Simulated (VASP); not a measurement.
# GdIn (Pm-3m) in VASP: further runs

Aim: see how the results for GdIn move with the level of theory and the settings. Levels: PBEsol, LDA, PBE. Tasks: single point.

Everything below comes from runs of VASP 6.6.1. Logs are shortened: lines on timing, memory, paths and dates and some standing lists are left out, and cuts for length are marked.

## Step 1: The structure

It takes space group Pm-3m (No. 221, cubic). Conventional cell: a = 3.800 Å, b = 3.800 Å, c = 3.800 Å, α = 90.00°, β = 90.00°, γ = 90.00°. Around Gd (site symmetry m-3m) lie 8 In at 3.29 Å. In (site symmetry m-3m) has 8 Gd at 3.29 Å as nearest neighbours.

The cell comes from a database or a generator and needn't be the stable form of this composition.

## Step 2: Single point, PBEsol, collinear spin, typed start

INCAR

```
SYSTEM = GdIn
PREC = Accurate
ENCUT = 520
EDIFF = 1E-6
ISMEAR = -1
SIGMA = 0.05
LREAL = .FALSE.
LASPH = .TRUE.
NELM = 150
ALGO = Normal
ISIF = 2
LWAVE = .FALSE.
LCHARG = .FALSE.
ISPIN = 2
MAGMOM = 7 0
LORBIT = 11
LMAXMIX = 6
GGA = PS
NBANDS = 26
```

KPOINTS

```
Automatic mesh
0
G
  9 9 9
  0 0 0
```

POSCAR

```
GdIn
1.0
    3.7996589700      0.0000000000      0.0000000000
    0.0000000000      3.7996589700      0.0000000000
    0.0000000000      0.0000000000      3.7996589700
Gd In
1 1
Direct
    0.0000000000      0.0000000000      0.0000000000
    0.5000000000      0.5000000000      0.5000000000
```

Potentials or basis: VASP PAW PBE potentials, release 64 (Gd, In_d).

The run is started by

```console
> cat potpaw_PBE.64/Gd/POTCAR potpaw_PBE.64/In_d/POTCAR > POTCAR
> mpirun -np 1 vasp_std > vasp.out
```

OUTCAR:

```text
SYSTEM = GdIn
   PREC = Accurate
   ENCUT = 520
   EDIFF = 1E-6
   ISMEAR = -1
   LREAL = .FALSE.
   LASPH = .TRUE.
   NELM = 150
   ISIF = 2
   ISPIN = 2
   LORBIT = 11
   GGA = PS

 ion  position               nearest neighbor table
   1  0.000  0.000  0.000-   2 3.29   2 3.29   2 3.29   2 3.29   2 3.29   2 3.29   2 3.29   2 3.29

   2  0.500  0.500  0.500-   1 3.29   1 3.29   1 3.29   1 3.29   1 3.29   1 3.29   1 3.29   1 3.29

  LATTYP: Found a simple cubic cell.
 ALAT       =     3.7996589700

  Lattice vectors:

 A1 = (   3.7996589700,   0.0000000000,   0.0000000000)
 A2 = (   0.0000000000,   3.7996589700,   0.0000000000)
 A3 = (   0.0000000000,   0.0000000000,   3.7996589700)

Analysis of symmetry for initial positions (statically):
=====================================================================
 Subroutine PRICEL returns:
 Original cell was already a primitive cell.

 Routine SETGRP: Setting up the symmetry group for a
 simple cubic supercell.

 Subroutine GETGRP returns: Found 48 space group operations
 (whereof 48 operations were pure point group operations)
 out of a pool of 48 trial point group operations.

The static configuration has the point symmetry O_h .

Analysis of symmetry for dynamics (positions and initial velocities):
=====================================================================
 Subroutine PRICEL returns:
 Original cell was already a primitive cell.

 Routine SETGRP: Setting up the symmetry group for a
 simple cubic supercell.

 Subroutine GETGRP returns: Found 48 space group operations
 (whereof 48 operations were pure point group operations)
 out of a pool of 48 trial point group operations.

The dynamic configuration has the point symmetry O_h .

Analysis of structural, dynamic, and magnetic symmetry:
=====================================================================
 Subroutine PRICEL returns:
 Original cell was already a primitive cell.

 Routine SETGRP: Setting up the symmetry group for a
 simple cubic supercell.

 Subroutine GETGRP returns: Found 48 space group operations
 (whereof 48 operations were pure point group operations)
 out of a pool of 48 trial point group operations.

The overall configuration has the point symmetry O_h .

 Subroutine INISYM returns: Found 48 space group operations
 (whereof 48 operations are pure point group operations),
[... 115 lines left out ...]
     AMIX     =   0.40;   BMIX     =  1.00
     AMIX_MAG =   1.60;   BMIX_MAG =  1.00
  volume/ion in A,a.u.               =      27.43       185.10
  Fermi-wavevector in a.u.,A,eV,Ry     =   1.353477  2.557700 24.924501  1.831899
  Thomas-Fermi vector in A             =   2.480729
   LORBIT       =     11    0 simple, 1 ext, 2 COOP (PROOUT), +10 PAW based schemes
   GGA     = PS    functional components
   LHFCALC =     F    Hartree Fock is set to
   AEXX    =    0.0000 exact exchange contribution
   IVDW    =     0    specifies the selected vdW correction
   LEPSILON=     F    determine dielectric tensor
   LRPA    =     F    only Hartree local field effects (RPA)
 spin polarized calculation
  energy-cutoff  :      520.00
  volume of cell :       54.86
 maximum number of plane-waves:      1498
   NGX = 15   NGY = 15   NGZ = 15

 number of electron      30.9999982 magnetization       7.2048798

 Free energy of the ion-electron system (eV)
  ---------------------------------------------------
  ext. energy  EPLUGINS =         0.00000000
  ---------------------------------------------------
  free energy    TOTEN  =       -16.08560809 eV

  energy without entropy =      -16.07353706  energy(sigma->0) =      -16.07957257

 E-fermi :   5.4798     XC(G=0): -10.6005

 val. band max:        5.4640653731   @ k =   0.1111   0.1111   0.0000
 cond. band min:       5.5017079844   @ k =   0.2222   0.1111   0.1111
 fundamental gap:      0.0376426113
 Fermi energy:         5.4798431786

 spin component 1

 k-point     1 :       0.0000    0.0000    0.0000
  band No.  band energies     occupation
      1     -39.8509      1.00000
      2     -17.1686      1.00000
      3     -17.1686      1.00000
      4     -17.1686      1.00000
      5      -8.7973      1.00000
      6      -8.7973      1.00000
[... 685 lines left out ...]
     25      11.2590      0.00000
     26      12.6539      0.00000

 [... further k-points ...]

 spin component 2

 k-point     1 :       0.0000    0.0000    0.0000
  band No.  band energies     occupation
      1     -36.7153      1.00000
      2     -14.8837      1.00000
      3     -14.8837      1.00000
      4     -14.8837      1.00000
      5      -8.8058      1.00000
      6      -8.8058      1.00000
[... 685 lines left out ...]
     25      12.1265      0.00000
     26      13.3181      0.00000

 [... further k-points ...]

------------------------ aborting loop because EDIFF is reached ----------------------------------------

  FORCE on cell =-STRESS in cart. coord.  units (eV):
  Direction    XX          YY          ZZ          XY          YZ          ZX
  --------------------------------------------------------------------------------------
  -------------------------------------------------------------------------------------
  Total       -0.7756610     -0.7756610     -0.7756610      0.0000000     -0.0000000      0.0000000
  in kB      -22.6541967    -22.6541967    -22.6541967      0.0000000     -0.0000000      0.0000000
  external PRESSURE =     -22.6541967 kB  Pullay stress =       0.0000000 kB

 VOLUME and BASIS-vectors are now :
 -----------------------------------------------------------------------------
  energy-cutoff  :      520.00
  volume of cell :       54.86
      direct lattice vectors                 reciprocal lattice vectors
     3.799658970  0.000000000  0.000000000     0.263181514  0.000000000  0.000000000
     0.000000000  3.799658970  0.000000000     0.000000000  0.263181514  0.000000000
     0.000000000  0.000000000  3.799658970     0.000000000  0.000000000  0.263181514

 POSITION                                       TOTAL-FORCE (eV/Angst)
 -----------------------------------------------------------------------------------
      0.00000      0.00000      0.00000         0.000000      0.000000      0.000000
      1.89983      1.89983      1.89983         0.000000      0.000000      0.000000
 -----------------------------------------------------------------------------------
    total drift:                                0.000000      0.000000      0.000000

  FREE ENERGIE OF THE ION-ELECTRON SYSTEM (eV)
  ---------------------------------------------------
  free  energy   TOTEN  =       -16.0856080912 eV

  energy  without entropy=      -16.0735370568  energy(sigma->0) =      -16.07957257

 total charge

# of ion       s       p       d       f       tot
--------------------------------------------------
    1        2.036   5.576   0.532   7.037  15.181
    2        0.930   0.719   9.827   0.000  11.476
--------------------------------------------------
tot          2.966   6.295  10.359   7.037  26.657

 magnetization (x)

# of ion       s       p       d       f       tot
--------------------------------------------------
    1        0.000  -0.068   0.154   6.755   6.841
    2       -0.018  -0.020   0.005   0.000  -0.032
--------------------------------------------------
tot         -0.018  -0.088   0.159   6.755   6.809
```

stdout:

```text
POSCAR found type information on POSCAR GdIn
 POSCAR found :  2 types and       2 ions
 scaLAPACK will be used
 -----------------------------------------------------------------------------
|                                                                             |
|                                                                             |
|     You enforced a specific xc type in the INCAR file but a different       |
|     I HOPE YOU KNOW WHAT YOU ARE DOING!                                     |
|                                                                             |
 -----------------------------------------------------------------------------

 LDA part: xc-table for (Slater+PW92), standard interpolation
 POSCAR, INCAR and KPOINTS ok, starting setup
 FFT: planning ... GRIDC
 FFT: planning ... GRID_SOFT
 FFT: planning ... GRID
 WAVECAR not read
 entering main loop
```

It took 2 min on 1 thread of AMD EPYC 9R45 (Zen 5), shared host; peak memory 0.21 GiB.

What came out:

| Item | Value |
| --- | --- |
| Free energy | -16.0856 eV |
| Pressure | -2.3 GPa |
| Band gap on the k mesh | none (metal or under the smearing width) |
| Net moment | 7.20 μB per cell |
| Site moments | Gd +6.84; In -0.03 μB |
| Valence electrons inside the program's atomic spheres | Gd 15.18; In 11.48 |

Caveat: the PAW data sets were made with another functional, which shifts forces and pressure a little; spin-orbit coupling is left out, which moves the levels of the heavy elements; without U or exact exchange the f levels are misplaced, which can shift volumes. The state reached can hang on the start; a lower one may exist.

[end of part 1 of 3]
